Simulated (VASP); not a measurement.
Write the native input for VASP 6.6.1 that does the following.

```yaml
Task: single point
Functional: PBEsol
Potentials_or_basis: VASP PAW PBE potentials, release 64 (Lu, Ag_sv_GW, O)
Cutoff: 700 eV
k_mesh: 8 × 8 × 8
Occupations: gaussian, width 0.01 eV
Spin: no spin polarisation
Dipole_correction: no
Further_INCAR_settings: ALGO = Normal; EDIFF = 1e-06; NBANDS = 36
```

The structure of LuAgO2 lies in POSCAR:

```
LuAgO2
1.0
    1.6868020000      0.9738760000      6.1966310000
   -1.6868020000      0.9738760000      6.1966310000
    0.0000000000     -1.9477510000      6.1966310000
Lu Ag O
1 1 2
Direct
    0.5000000000      0.5000000000      0.5000000000
    0.0000000000      0.0000000000      0.0000000000
    0.8889000000      0.8889000000      0.8889000000
    0.1111000000      0.1111000000      0.1111000000
```

These files were run (other wordings do the same):

INCAR

```
PREC = Accurate
ENCUT = 700
EDIFF = 1E-6
ISMEAR = 0
SIGMA = 0.01
LREAL = F
LASPH = T
NELM = 120
ALGO = Normal
ISIF = 2
LWAVE = F
LCHARG = F
GGA = PS
NBANDS = 36
GGA_COMPAT = F
```

KPOINTS

```
Automatic mesh
0
Gamma
  8 8 8
```

Potentials or basis: VASP PAW PBE potentials, release 64 (Lu, Ag_sv_GW, O).

The run is started by

```console
$ cat potpaw_PBE.64/Lu/POTCAR potpaw_PBE.64/Ag_sv_GW/POTCAR potpaw_PBE.64/O/POTCAR > POTCAR
$ mpirun -np 1 vasp_std > vasp.out
```

Results of the run:

```
Pressure               : 1.2 GPa
Largest force          : 0.456 eV/Å
Band gap on the k mesh : 2.06 eV (least direct gap 2.75 eV)
```

Caveat: the PAW data sets were made with another functional, which shifts forces and pressure a little; spin-orbit coupling is left out, which moves the levels of the heavy elements.

Run time: 11 min on 1 thread of Intel(R) Xeon(R) Platinum 8259CL CPU @ 2.50GHz (Skylake/Cascade Lake) (shared host), peak memory 0.58 GiB.
